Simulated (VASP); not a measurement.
# HfO2 (Fm-3m) in VASP: further runs, part 2 of 2

VASP 6.6.1.

**3. G0W0 quasiparticle levels, PBE**

File POSCAR:

```
HfO2
1.0
    0.0000000000      2.5575000000      2.5575000000
    2.5575000000      0.0000000000      2.5575000000
    2.5575000000      2.5575000000      0.0000000000
Hf O
1 2
Direct
    0.0000000000      0.0000000000      0.0000000000
    0.7500000000      0.7500000000      0.7500000000
    0.2500000000      0.2500000000      0.2500000000
```

File INCAR.step1:

```
SYSTEM = HfO2
PREC = Accurate ; ENCUT = 450
EDIFF = 1E-8 ; ISMEAR = 0
SIGMA = 0.01 ; LREAL = .FALSE.
LASPH = .TRUE. ; NELM = 100
ALGO = Normal ; LWAVE = .TRUE.
LCHARG = .FALSE. ; GGA = PE
```

File INCAR.step2:

```
SYSTEM = HfO2
PREC = Accurate ; ENCUT = 450
EDIFF = 1E-8 ; ISMEAR = 0
SIGMA = 0.01 ; LREAL = .FALSE.
LASPH = .TRUE. ; NELM = 1
ALGO = Exact ; LWAVE = .TRUE.
LCHARG = .FALSE. ; GGA = PE
NBANDS = 52 ; LOPTICS = .TRUE.
ISTART = 1
```

File INCAR.step3:

```
SYSTEM = HfO2
PREC = Accurate ; ENCUT = 450
EDIFF = 1E-8 ; ISMEAR = 0
SIGMA = 0.01 ; LREAL = .FALSE.
LASPH = .TRUE. ; ALGO = EVGW0
LWAVE = .FALSE. ; LCHARG = .FALSE.
GGA = PE ; NELMGW = 1
NBANDS = 52 ; ENCUTGW = 100
NOMEGA = 48 ; PRECFOCK = Fast
ISTART = 1 ; NBANDSGW = 20
```

File KPOINTS:

```
Automatic mesh
0
G
  3 3 3
  0 0 0
```

Potentials or basis: VASP PAW PBE potentials, release 64 (Hf_sv_GW, O_GW).

Run with:

```
cat potpaw_PBE.64/Hf_sv_GW/POTCAR potpaw_PBE.64/O_GW/POTCAR > POTCAR
cp INCAR.step1 INCAR
mpirun -np 1 vasp_std > vasp.out
cp INCAR.step2 INCAR
mpirun -np 1 vasp_std > vasp.out
cp INCAR.step3 INCAR
mpirun -np 1 vasp_std > vasp.out
```

OUTCAR:

```text
SYSTEM = HfO2
   PREC = Accurate
   ENCUT = 450
   EDIFF = 1E-8
   ISMEAR = 0
   LREAL = .FALSE.
   LASPH = .TRUE.
   GGA = PE
   NELMGW = 1
   ENCUTGW = 100
   PRECFOCK = Fast
   ISTART = 1

 Found      4 irreducible k-points:

 Following reciprocal coordinates:
            Coordinates               Weight
  0.000000  0.000000  0.000000      1.000000
  0.333333  0.000000  0.000000      8.000000
  0.333333  0.333333  0.000000      6.000000
 -0.333333  0.333333  0.000000     12.000000
   k-points           NKPTS =      4   k-points in BZ     NKDIM =     27   number of bands    NBANDS=     52
   number of dos      NEDOS =    301   number of ions     NIONS =      3
   total plane-waves  NPLWV =  21952
   dimension x,y,z NGX =    28 NGY =   28 NGZ =   28
   dimension x,y,z NGXF=    56 NGYF=   56 NGZF=   56
   ions per type =               1   2
   NGX,Y,Z   is equivalent  to a cutoff of  12.87, 12.87, 12.87 a.u.
   NGXF,Y,Z  is equivalent  to a cutoff of  25.74, 25.74, 25.74 a.u.
 SYSTEM =  HfO2
   PREC   = accura    normal or accurate (medium, high low for compatibility)
   ISTART =      1    job   : 0-new  1-cont  2-samecut
   ICHARG =      0    charge: 1-file 2-atom 10-const
   ISPIN  =      1    spin polarized calculation?
   LNONCOLLINEAR =      F non collinear calculations
   LSORBIT =      F    spin-orbit coupling
   LASPH  =      T    aspherical Exc in radial PAW
   ENCUT  =  450.0 eV  33.07 Ry    5.75 a.u.   6.26  6.26  6.26*2*pi/ulx,y,z
   NELM   =     60;   NELMIN=  2; NELMDL=  0     # of ELM steps
   EDIFF  = 0.1E-07   stopping-criterion for ELM
   LREAL  =      F    real-space projection
   EDIFFG = 0.1E-06   stopping-criterion for IOM
   NSW    =      0    number of steps for IOM
   IBRION =     -1    ionic relax: 0-MD 1-quasi-New 2-CG
   NFREE  =      0    steps in history (QN), initial steepest desc. (CG)
   ISIF   =      0    stress and relaxation
   ISYM   =      3    0-nonsym 1-usesym 2-fastsym
   POTIM  = 0.5000    time-step for ionic-motion
   TEBEG  =    0.0;   TEEND  =   0.0 temperature during run
   PSTRESS=    0.0 pullay stress
   NELECT =      24.0000    total number of electrons
   NUPDOWN=      -1.0000    fix difference up-down
   EMIN   =  10.00;   EMAX   =-10.00  energy-range for DOS
   EFERMI =   0.00;   METHOD = LEGACY
   ISMEAR =     0;   SIGMA  =   0.01  broadening in eV -4-tet -1-fermi 0-gaus
   EFERMI_NEDOS =   21; number of points for ismear=-14 and -15
   IALGO  =     38    algorithm
   IMIX   =      4    mixing-type and parameters
     AMIX     =   0.40;   BMIX     =  1.00
     AMIX_MAG =   1.60;   BMIX_MAG =  1.00
  volume/ion in A,a.u.               =      11.15        75.26
  Fermi-wavevector in a.u.,A,eV,Ry     =   1.465502  2.769396 29.221160  2.147695
  Thomas-Fermi vector in A             =   2.581351
   LORBIT       =      0    0 simple, 1 ext, 2 COOP (PROOUT), +10 PAW based schemes
   GGA     = PE    functional components
   LHFCALC =     T    Hartree Fock is set to
   PRECFOCK=fast      Normal, Fast or Accurate (Low or Medium for compatibility)
   ENCUT4O =  -1.0   cutoff for four orbital integrals eV
   NKREDX  =     1    reduce k-point grid by
   NKREDY  =     1    reduce k-point grid by
   NKREDZ  =     1    reduce k-point grid by
   AEXX    =    1.0000 exact exchange contribution
   HFSCREEN=    0.0000 screening length (either q_TF or 0.3 A-1)
   HFSCREENC=   0.0000 screening length for correlation (either q_TF or 0.3 A-1)
   ENCUTFOCK=  -1.0 apply spherical cutoff to Coloumb kernel
   IVDW    =     0    specifies the selected vdW correction
   LEPSILON=     F    determine dielectric tensor
   LRPA    =     F    only Hartree local field effects (RPA)
   LRPAFORCE           =     F    calculate RPA forces
   ENCUTGW             = 100.0    cutoff for response function in eV
   ENCUTGWSOFT         =  80.0    soft cutoff for Coulomb kernel in GW response function in eV
   ENCUTLF             =  -1.0    cutoff for local field effects
   NELMGW              =     1    number of iterations in solving QP/BSE equation
   NELMHF              =     1    number of iterations in the inner HF iteration
   NKREDLFX            =     1    NKREDLFY  =   1   NKREDLFZ  =   1
 non-spin polarized calculation
 Gauss-broadening in eV      SIGMA  =   0.01
  energy-cutoff  :      450.00
  volume of cell :       33.46
 maximum number of plane-waves:       745
 NGX is ok and might be reduce to    28
  NGX = 14; NGY = 14; NGZ = 14
   NGX = 13   NGY = 13   NGZ = 13
 maximum number of plane-waves:        81
 NGX is ok and might be reduce to    14

 QP shifts <psi_nk| G(iteration)W_0 |psi_nk>: iteration 1
 for sc-GW calculations column KS-energies equals QP-energies in previous step
 and V_xc(KS)=  KS-energies - (<T + V_ion + V_H > + <T+V_H+V_ion>^1  + <V_x>^1)

 k-point   1 :       0.0000    0.0000    0.0000
  band No.  KS-energies  QP-energies   sigma(KS)   V_xc(KS)     V^pw_x(r,r')   Z            occupation Imag(sigma)

      1     -54.6395     -55.8144     -22.5750     -20.6351     -35.0507       0.6056       2.0000       2.0228
      2     -23.0906     -25.0917     -21.9205     -19.3260     -28.0334       0.7713       2.0000       0.6720
      3     -23.0906     -25.0917     -21.9205     -19.3260     -28.0334       0.7713       2.0000       0.6720
      4     -23.0906     -25.0917     -21.9205     -19.3260     -28.0334       0.7713       2.0000       0.6720
      5     -11.9119     -13.6118     -20.9262     -18.5124     -30.3041       0.7042       2.0000       1.5406
      6      -8.9758     -10.7186     -23.0544     -20.6684     -31.9916       0.7304       2.0000       1.2735
[... 12 lines left out ...]
     19      20.6093      21.5850      -8.8857     -10.0620      -4.1801       0.8295       0.0000      -0.4408
     20      20.6093      21.5850      -8.8857     -10.0620      -4.1801       0.8295       0.0000      -0.4408

 k-point   2 :       0.3333    0.0000    0.0000
  band No.  KS-energies  QP-energies   sigma(KS)   V_xc(KS)     V^pw_x(r,r')   Z            occupation Imag(sigma)

      1     -54.6308     -55.8202     -22.5879     -20.6428     -35.0499       0.6115       2.0000       2.0248
      2     -23.3841     -25.3564     -21.7150     -19.1125     -28.1319       0.7578       2.0000       0.8536
      3     -23.1246     -25.1364     -21.9110     -19.3010     -28.0476       0.7708       2.0000       0.6926
      4     -23.1246     -25.1364     -21.9110     -19.3010     -28.0476       0.7708       2.0000       0.6926
      5     -10.9509     -12.6687     -21.5977     -19.1838     -30.6984       0.7116       2.0000       1.4255
      6      -9.6535     -11.3963     -22.5520     -20.1610     -31.4556       0.7289       2.0000       1.3026
[... 12 lines left out ...]
     19      18.5543      19.4188     -11.3580     -12.4225      -6.6291       0.8121       0.0000      -0.4434
     20      23.7307      24.9879      -9.8158     -11.3426      -4.6874       0.8234       0.0000      -0.6403

 k-point   3 :       0.3333    0.3333    0.0000
  band No.  KS-energies  QP-energies   sigma(KS)   V_xc(KS)     V^pw_x(r,r')   Z            occupation Imag(sigma)

      1     -54.6276     -55.8263     -22.5924     -20.6437     -35.0498       0.6151       2.0000       2.0252
      2     -23.4020     -25.3463     -21.6871     -19.1132     -28.1467       0.7554       2.0000       0.8643
      3     -23.1731     -25.1807     -21.8896     -19.2606     -28.0615       0.7636       2.0000       0.7242
      4     -23.1731     -25.1807     -21.8896     -19.2606     -28.0615       0.7636       2.0000       0.7242
      5     -10.4577     -12.1959     -22.0163     -19.5972     -30.8556       0.7185       2.0000       1.3308
      6      -9.9669     -11.6879     -22.2991     -19.9139     -31.3761       0.7216       2.0000       1.3572
[... 12 lines left out ...]
     19      20.3768      21.3082     -11.3694     -12.5091      -6.2979       0.8171       0.0000      -0.6319
     20      23.1037      24.3901     -10.5994     -12.1784      -5.3098       0.8147       0.0000      -0.6951

 k-point   4 :      -0.3333    0.3333    0.0000
  band No.  KS-energies  QP-energies   sigma(KS)   V_xc(KS)     V^pw_x(r,r')   Z            occupation Imag(sigma)

      1     -54.6248     -55.8394     -22.5965     -20.6463     -35.0495       0.6228       2.0000       2.0261
      2     -23.3633     -25.3389     -21.7337     -19.1370     -28.1342       0.7608       2.0000       0.8397
      3     -23.3377     -25.3380     -21.7632     -19.1442     -28.1159       0.7638       2.0000       0.8245
      4     -23.1653     -25.1789     -21.8942     -19.2689     -28.0602       0.7670       2.0000       0.7179
      5     -10.2333     -11.9539     -22.1694     -19.7736     -31.1369       0.7182       2.0000       1.3435
      6      -9.9690     -11.7030     -22.3997     -20.0050     -31.2561       0.7241       2.0000       1.2997
[... 12 lines left out ...]
     19      19.9029      20.8720     -12.5932     -13.7918      -7.6065       0.8085       0.0000      -0.5482
     20      21.6106      22.9153     -11.0232     -12.6287      -5.9351       0.8126       0.0000      -0.5843
```

It took 22 s on 1 thread of AMD EPYC 9R45 (Zen 5), shared host; peak memory 0.17 GiB.

These settings aren't checked as converged: the numbers below hold their error.

What came out:

| Property | Result |
| --- | --- |
| Band gap on the k mesh, mean-field level | 4.40 eV, direct |
| Quasiparticle gap | 5.97 eV |
| Least direct quasiparticle gap | 5.98 eV |

Caveat: the k mesh is coarse (spacing up to 0.71 Å⁻¹), so the values aren't converged; bands, screening cutoff and mesh are small and nothing is extrapolated, so the quasiparticle values aren't converged; spin-orbit coupling is left out, which moves the levels of the heavy elements; an odd mesh through Γ misses points on the zone boundary, where band edges often lie.

**4. G0W0 quasiparticle levels, PBE**

POSCAR is that of step 3.

INCAR.step1 is that of step 3.

INCAR.step2, as its differences from that of step 3:

```diff
@@ -7,3 +7,3 @@
 LCHARG = .FALSE. ; GGA = PE
-NBANDS = 52 ; LOPTICS = .TRUE.
+NBANDS = 32 ; LOPTICS = .TRUE.
 ISTART = 1
```

INCAR.step3, as its differences from that of step 3:

```diff
@@ -7,3 +7,3 @@
 GGA = PE ; NELMGW = 1
-NBANDS = 52 ; ENCUTGW = 100
+NBANDS = 32 ; ENCUTGW = 260
 NOMEGA = 48 ; PRECFOCK = Fast
```

KPOINTS is that of step 3.

Potentials or basis: VASP PAW PBE potentials, release 64 (Hf_sv_GW, O_GW).

Run with:

```
cat potpaw_PBE.64/Hf_sv_GW/POTCAR potpaw_PBE.64/O_GW/POTCAR > POTCAR
cp INCAR.step1 INCAR
mpirun -np 1 vasp_std > vasp.out
cp INCAR.step2 INCAR
mpirun -np 1 vasp_std > vasp.out
cp INCAR.step3 INCAR
mpirun -np 1 vasp_std > vasp.out
```

OUTCAR:

```text
SYSTEM = HfO2
   PREC = Accurate
   ENCUT = 450
   EDIFF = 1E-8
   ISMEAR = 0
   LREAL = .FALSE.
   LASPH = .TRUE.
   GGA = PE
   NELMGW = 1
   ENCUTGW = 260
   PRECFOCK = Fast
   ISTART = 1

 Found      4 irreducible k-points:

 Following reciprocal coordinates:
            Coordinates               Weight
  0.000000  0.000000  0.000000      1.000000
  0.333333  0.000000  0.000000      8.000000
  0.333333  0.333333  0.000000      6.000000
 -0.333333  0.333333  0.000000     12.000000
   k-points           NKPTS =      4   k-points in BZ     NKDIM =     27   number of bands    NBANDS=     32
   number of dos      NEDOS =    301   number of ions     NIONS =      3
   total plane-waves  NPLWV =  21952
   dimension x,y,z NGX =    28 NGY =   28 NGZ =   28
   dimension x,y,z NGXF=    56 NGYF=   56 NGZF=   56
   ions per type =               1   2
   NGX,Y,Z   is equivalent  to a cutoff of  12.87, 12.87, 12.87 a.u.
   NGXF,Y,Z  is equivalent  to a cutoff of  25.74, 25.74, 25.74 a.u.
 SYSTEM =  HfO2
   PREC   = accura    normal or accurate (medium, high low for compatibility)
   ISTART =      1    job   : 0-new  1-cont  2-samecut
[... 26 lines left out ...]
     AMIX     =   0.40;   BMIX     =  1.00
     AMIX_MAG =   1.60;   BMIX_MAG =  1.00
  volume/ion in A,a.u.               =      11.15        75.26
  Fermi-wavevector in a.u.,A,eV,Ry     =   1.465502  2.769396 29.221160  2.147695
  Thomas-Fermi vector in A             =   2.581351
   LORBIT       =      0    0 simple, 1 ext, 2 COOP (PROOUT), +10 PAW based schemes
   GGA     = PE    functional components
   LHFCALC =     T    Hartree Fock is set to
   PRECFOCK=fast      Normal, Fast or Accurate (Low or Medium for compatibility)
   ENCUT4O =  -1.0   cutoff for four orbital integrals eV
   NKREDX  =     1    reduce k-point grid by
   NKREDY  =     1    reduce k-point grid by
   NKREDZ  =     1    reduce k-point grid by
   AEXX    =    1.0000 exact exchange contribution
   HFSCREEN=    0.0000 screening length (either q_TF or 0.3 A-1)
   HFSCREENC=   0.0000 screening length for correlation (either q_TF or 0.3 A-1)
   ENCUTFOCK=  -1.0 apply spherical cutoff to Coloumb kernel
   IVDW    =     0    specifies the selected vdW correction
   LEPSILON=     F    determine dielectric tensor
   LRPA    =     F    only Hartree local field effects (RPA)
   LRPAFORCE           =     F    calculate RPA forces
   ENCUTGW             = 260.0    cutoff for response function in eV
   ENCUTGWSOFT         = 208.0    soft cutoff for Coulomb kernel in GW response function in eV
   ENCUTLF             =  -1.0    cutoff for local field effects
   NELMGW              =     1    number of iterations in solving QP/BSE equation
   NELMHF              =     1    number of iterations in the inner HF iteration
   NKREDLFX            =     1    NKREDLFY  =   1   NKREDLFZ  =   1
 non-spin polarized calculation
 Gauss-broadening in eV      SIGMA  =   0.01
  energy-cutoff  :      450.00
  volume of cell :       33.46
 maximum number of plane-waves:       745
 NGX is ok and might be reduce to    28
  NGX = 14; NGY = 14; NGZ = 14
   NGX = 13   NGY = 13   NGZ = 13
 maximum number of plane-waves:       331

 QP shifts <psi_nk| G(iteration)W_0 |psi_nk>: iteration 1
 for sc-GW calculations column KS-energies equals QP-energies in previous step
 and V_xc(KS)=  KS-energies - (<T + V_ion + V_H > + <T+V_H+V_ion>^1  + <V_x>^1)

 k-point   1 :       0.0000    0.0000    0.0000
  band No.  KS-energies  QP-energies   sigma(KS)   V_xc(KS)     V^pw_x(r,r')   Z            occupation Imag(sigma)

      1     -54.6395     -55.5213     -22.1392     -20.6351     -35.0507       0.5863       2.0000       2.3015
      2     -23.0906     -24.9830     -21.7971     -19.3260     -28.0334       0.7658       2.0000       0.6971
      3     -23.0906     -24.9830     -21.7971     -19.3260     -28.0334       0.7658       2.0000       0.6971
      4     -23.0906     -24.9830     -21.7971     -19.3260     -28.0334       0.7658       2.0000       0.6971
      5     -11.9119     -13.4377     -20.7332     -18.5124     -30.3041       0.6870       2.0000       1.8694
      6      -8.9758     -10.5390     -22.8235     -20.6684     -31.9916       0.7254       2.0000       1.6331
[... 71 lines left out ...]
      6      -9.9690     -11.5316     -22.1948     -20.0050     -31.2561       0.7136       2.0000       1.6384
[... 12 lines left out ...]
     19      19.9029      21.3284     -12.0317     -13.7918      -7.6065       0.8099       0.0000      -0.5666
     20      21.6106      23.3963     -10.4396     -12.6287      -5.9351       0.8157       0.0000      -0.5952
```

OUTCAR.step2:

```text
SYSTEM = HfO2
   PREC = Accurate
   ENCUT = 450
   EDIFF = 1E-8
[... 552 lines left out ...]
  --------------------------------------------------------------------------------------------------------------
     0.00000     5.53721     5.53721     5.53721     0.00000     0.00000    -0.00000
     1.14224     5.64778     5.64778     5.64778     0.00000     0.00000    -0.00000
     2.28448     6.04519     6.04519     6.04519     0.00000     0.00000    -0.00000
     3.42672     7.10747     7.10747     7.10747     0.00000     0.00000    -0.00000
     4.56896     5.13873     5.13873     5.13873     0.00000     0.00000    -0.00000
     5.71121     8.95769     8.95769     8.95769     0.00000     0.00000    -0.00000
[... 92 lines left out ...]
   111.93964     0.93640     0.93640     0.93640    -0.00000    -0.00000     0.00000
   113.08188     0.93777     0.93777     0.93777    -0.00000    -0.00000     0.00000
```

It took 30 s on 1 thread of AMD EPYC 9R45 (Zen 5), shared host; peak memory 0.27 GiB.

The run converged, but some of its settings lie outside the range that counts as converged, so its numbers aren't taken as properties of the crystal.

What came out:

| Property | Result |
| --- | --- |
| Band gap on the k mesh, mean-field level | 4.40 eV, direct |
| Quasiparticle gap | 6.08 eV |
| Least direct quasiparticle gap | 6.10 eV |

Caveat: the k mesh is coarse (spacing up to 0.71 Å⁻¹), so the values aren't converged; bands, screening cutoff and mesh are small and nothing is extrapolated, so the quasiparticle values aren't converged; spin-orbit coupling is left out, which moves the levels of the heavy elements; an odd mesh through Γ misses points on the zone boundary, where band edges often lie.
